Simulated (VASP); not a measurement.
# ZrHg (P4/mmm) in VASP: notebook

ZrHg is run at these levels: r2SCAN; tasks: single point.

All numbers are computed with VASP 6.6.1; they aren't measurements. Logs are shortened: lines on timing, memory, paths and dates and some standing lists are left out, and cuts for length are marked.

### Step 1. The cell of the first run

The structure is tetragonal, space group P4/mmm (No. 123). Conventional cell: a = 3.140 Å, b = 3.140 Å, c = 4.295 Å, α = 90.00°, β = 90.00°, γ = 90.00°. Within 4.1 Å of Zr (site symmetry 4/mmm) lie 8 Hg at 3.09 Å and 4 Zr at 3.14 Å. Hg (site symmetry 4/mmm) has 8 Zr at 3.09 Å and 4 Hg at 3.14 Å within 4.1 Å.

### Step 2. Single point, r2SCAN

The input, POSCAR:

```
ZrHg
1.0
    3.1397511022      0.0000000000      0.0000000000
    0.0000000000      3.1397511022      0.0000000000
    0.0000000000      0.0000000000      4.2949741580
Zr Hg
1 1
Direct
    0.5000000000      0.5000000000      0.5000000000
    0.0000000000      0.0000000000      0.0000000000
```

The input, INCAR.step1:

```
PREC = Accurate ; ENCUT = 520
ISMEAR = -1 ; SIGMA = 0.1
LREAL = False ; LASPH = True
NELM = 60 ; NBANDS = 19
GGA = PE ; ALGO = Normal
EDIFF = 1E-4 ; LWAVE = True
LCHARG = False
```

The input, INCAR.step2:

```
PREC = Accurate ; ENCUT = 520
EDIFF = 1E-7 ; ISMEAR = -1
SIGMA = 0.1 ; LREAL = False
LASPH = True ; NELM = 60
ALGO = Normal ; ISIF = 2
LWAVE = False ; LCHARG = True
METAGGA = R2SCAN ; LMIXTAU = True
LELF = True ; LVHAR = True
NBANDS = 19 ; ISTART = 1
```

The input, KPOINTS:

```
regular mesh
0
Gamma
  10 10 8
```

Potentials or basis: VASP PAW PBE potentials, release 64 (Zr_sv, Hg).

Launch:

```
cat potpaw_PBE.64/Zr_sv/POTCAR potpaw_PBE.64/Hg/POTCAR > POTCAR
cp INCAR.step1 INCAR
mpirun -np 1 vasp_std > vasp.out
cp INCAR.step2 INCAR
mpirun -np 1 vasp_std > vasp.out
```

OUTCAR:

```text
PREC = Accurate
   ENCUT = 520
   EDIFF = 1E-7
   ISMEAR = -1
   LREAL = False
   LASPH = True
   NELM = 60
   ISIF = 2
   METAGGA = R2SCAN
   ISTART = 1

 ion  position               nearest neighbor table
   1  0.500  0.500  0.500-   2 3.09   2 3.09   2 3.09   2 3.09   2 3.09   2 3.09   2 3.09   2 3.09

   2  0.000  0.000  0.000-   1 3.09   1 3.09   1 3.09   1 3.09   1 3.09   1 3.09   1 3.09   1 3.09

  LATTYP: Found a simple tetragonal cell.
 ALAT       =     3.1397511022
 C/A-ratio  =     1.3679345968

  Lattice vectors:

 A1 = (   3.1397511022,   0.0000000000,   0.0000000000)
 A2 = (   0.0000000000,   3.1397511022,   0.0000000000)
 A3 = (   0.0000000000,   0.0000000000,   4.2949741580)

Analysis of symmetry for initial positions (statically):
=====================================================================
 Subroutine PRICEL returns:
 Original cell was already a primitive cell.

 Routine SETGRP: Setting up the symmetry group for a
 simple tetragonal supercell.

 Subroutine GETGRP returns: Found 16 space group operations
 (whereof 16 operations were pure point group operations)
 out of a pool of 16 trial point group operations.

The static configuration has the point symmetry D_4h.

Analysis of symmetry for dynamics (positions and initial velocities):
=====================================================================
 Subroutine PRICEL returns:
 Original cell was already a primitive cell.

 Routine SETGRP: Setting up the symmetry group for a
 simple tetragonal supercell.

 Subroutine GETGRP returns: Found 16 space group operations
 (whereof 16 operations were pure point group operations)
 out of a pool of 16 trial point group operations.

The dynamic configuration has the point symmetry D_4h.

 Subroutine INISYM returns: Found 16 space group operations
 (whereof 16 operations are pure point group operations),
 and found     1 'primitive' translations

----------------------------------------------------------------------------------------

                                     Primitive cell

  volume of cell :      42.3400

  direct lattice vectors                    reciprocal lattice vectors
     3.139751102  0.000000000  0.000000000     0.318496584  0.000000000  0.000000000
     0.000000000  3.139751102  0.000000000     0.000000000  0.318496584  0.000000000
     0.000000000  0.000000000  4.294974158     0.000000000  0.000000000  0.232830272

  length of vectors
[... 80 lines left out ...]
   ENCUT  =  520.0 eV  38.22 Ry    6.18 a.u.   5.84  5.84  7.99*2*pi/ulx,y,z
   NELM   =     60;   NELMIN=  2; NELMDL=  0     # of ELM steps
   EDIFF  = 0.1E-06   stopping-criterion for ELM
   LREAL  =      F    real-space projection
   EDIFFG = 0.1E-05   stopping-criterion for IOM
   NSW    =      0    number of steps for IOM
   IBRION =     -1    ionic relax: 0-MD 1-quasi-New 2-CG
   NFREE  =      0    steps in history (QN), initial steepest desc. (CG)
   ISIF   =      2    stress and relaxation
   ISYM   =      2    0-nonsym 1-usesym 2-fastsym
   POTIM  = 0.5000    time-step for ionic-motion
   TEBEG  =    0.0;   TEEND  =   0.0 temperature during run
   PSTRESS=    0.0 pullay stress
   NELECT =      24.0000    total number of electrons
   NUPDOWN=      -1.0000    fix difference up-down
   EMIN   =  10.00;   EMAX   =-10.00  energy-range for DOS
   EFERMI =   0.00;   METHOD = LEGACY
   ISMEAR =    -1;   SIGMA  =   0.10  broadening in eV -4-tet -1-fermi 0-gaus
   EFERMI_NEDOS =   21; number of points for ismear=-14 and -15
   IALGO  =     38    algorithm
   IMIX   =      4    mixing-type and parameters
     AMIX     =   0.40;   BMIX     =  1.00
     AMIX_MAG =   1.60;   BMIX_MAG =  1.00
  volume/ion in A,a.u.               =      21.17       142.86
  Fermi-wavevector in a.u.,A,eV,Ry     =   1.354862  2.560317 24.975531  1.835650
  Thomas-Fermi vector in A             =   2.481998
   LORBIT       =      0    0 simple, 1 ext, 2 COOP (PROOUT), +10 PAW based schemes
   METAGGA = R2SCAN    functional components
   LHFCALC =     F    Hartree Fock is set to
   AEXX    =    0.0000 exact exchange contribution
   IVDW    =     0    specifies the selected vdW correction
   LEPSILON=     F    determine dielectric tensor
   LRPA    =     F    only Hartree local field effects (RPA)
 non-spin polarized calculation
  energy-cutoff  :      520.00
  volume of cell :       42.34
 maximum number of plane-waves:      1164
 NGX is ok and might be reduce to    24
   NGX = 11   NGY = 11   NGZ = 15

 number of electron      24.0000001 magnetization

 Free energy of the ion-electron system (eV)
  ---------------------------------------------------
  ext. energy  EPLUGINS =         0.00000000
  ---------------------------------------------------
  free energy    TOTEN  =       -72.60328542 eV

  energy without entropy =      -72.53597377  energy(sigma->0) =      -72.56962960

 E-fermi :   6.9702     XC(G=0): -12.4601

 val. band max:        6.9675562906   @ k =   0.3000   0.2000   0.1250
 cond. band min:       6.9708130783   @ k =   0.3000   0.1000   0.1250
 fundamental gap:      0.0032567878
 Fermi energy:         6.9702478817

 k-point     1 :       0.0000    0.0000    0.0000
  band No.  band energies     occupation
      1     -43.7610      2.00000
      2     -21.2425      2.00000
      3     -20.7039      2.00000
      4     -20.7039      2.00000
      5      -2.2641      2.00000
      6      -1.6952      2.00000
[... 505 lines left out ...]
      6      -1.1308      2.00000
[... 11 lines left out ...]
     18      17.1223      0.00000
     19      17.3807      0.00000

 [... further k-points ...]

------------------------ aborting loop because EDIFF is reached ----------------------------------------

  FORCE on cell =-STRESS in cart. coord.  units (eV):
  Direction    XX          YY          ZZ          XY          YZ          ZX
  --------------------------------------------------------------------------------------
  -------------------------------------------------------------------------------------
  Total        0.1114214      0.1114214      0.0753955      0.0000000      0.0000000      0.0000000
  in kB        4.2162670      4.2162670      2.8530200      0.0000000      0.0000000      0.0000000
  external PRESSURE =       3.7618513 kB  Pullay stress =       0.0000000 kB

 VOLUME and BASIS-vectors are now :
 -----------------------------------------------------------------------------
  energy-cutoff  :      520.00
  volume of cell :       42.34
      direct lattice vectors                 reciprocal lattice vectors
     3.139751102  0.000000000  0.000000000     0.318496584  0.000000000  0.000000000
     0.000000000  3.139751102  0.000000000     0.000000000  0.318496584  0.000000000
     0.000000000  0.000000000  4.294974158     0.000000000  0.000000000  0.232830272

 POSITION                                       TOTAL-FORCE (eV/Angst)
 -----------------------------------------------------------------------------------
      1.56988      1.56988      2.14749         0.000000      0.000000      0.000000
      0.00000      0.00000      0.00000         0.000000      0.000000      0.000000
 -----------------------------------------------------------------------------------
    total drift:                                0.000000      0.000000     -0.000000

  FREE ENERGIE OF THE ION-ELECTRON SYSTEM (eV)
  ---------------------------------------------------
  free  energy   TOTEN  =       -72.6032854197 eV

  energy  without entropy=      -72.5359737737  energy(sigma->0) =      -72.56962960
```

OUTCAR.step1:

```text
PREC = Accurate
   ENCUT = 520
   ISMEAR = -1
   LREAL = False
   LASPH = True
[... 751 lines left out ...]
      1.56988      1.56988      2.14749         0.000000      0.000000      0.000000
      0.00000      0.00000      0.00000         0.000000      0.000000      0.000000
 -----------------------------------------------------------------------------------
    total drift:                                0.000000      0.000000     -0.000000

  FREE ENERGIE OF THE ION-ELECTRON SYSTEM (eV)
  ---------------------------------------------------
  free  energy   TOTEN  =        -9.0884646138 eV

  energy  without entropy=       -9.0180778950  energy(sigma->0) =       -9.05327125
```

OSZICAR.step1:

```text
N       E                     dE             d eps       ncg     rms          rms(c)
DAV:   1     0.200172975556E+03    0.20017E+03   -0.13102E+04  4054   0.126E+03
DAV:   2     0.174509092599E+00   -0.20000E+03   -0.19456E+03  4333   0.353E+02
DAV:   3    -0.943988960254E+01   -0.96144E+01   -0.94968E+01  6713   0.677E+01
DAV:   4    -0.969650567983E+01   -0.25662E+00   -0.25526E+00  4752   0.748E+00
DAV:   5    -0.970067201176E+01   -0.41663E-02   -0.41660E-02  5277   0.848E-01    0.106E+01
DAV:   6    -0.917479477169E+01    0.52588E+00   -0.10425E+00  4427   0.100E+01    0.557E+00
DAV:   7    -0.909129200807E+01    0.83503E-01   -0.24593E-01  4574   0.354E+00    0.180E+00
DAV:   8    -0.908853261783E+01    0.27594E-02   -0.16814E-02  5263   0.849E-01    0.837E-01
DAV:   9    -0.908847722572E+01    0.55392E-04   -0.26480E-03  4705   0.533E-01    0.804E-02
DAV:  10    -0.908846461377E+01    0.12612E-04   -0.15578E-04  3040   0.829E-02
   1 F= -.90884646E+01 E0= -.90532713E+01  d E =-.703867E-01
```

Run time: 78 s. Hardware: 1 thread of Intel Xeon 6975P-C (Granite Rapids), shared host; peak memory 0.22 GiB.

What came out:

```
Free energy            : -72.6033 eV
Pressure               : 0.4 GPa
Band gap on the k mesh : zero (band 12 reaches 7.76 eV, above the bottom of band 13 at 6.43 eV)
```

Stress tensor (GPa, compression positive):
```
0.42 0.00 0.00
0.00 0.42 0.00
0.00 0.00 0.29
```

Caveat: the PAW data sets were made with another functional, which shifts forces and pressure a little; spin-orbit coupling is left out, which moves the levels of the heavy elements.

(Part 1 of 3 ends here.)
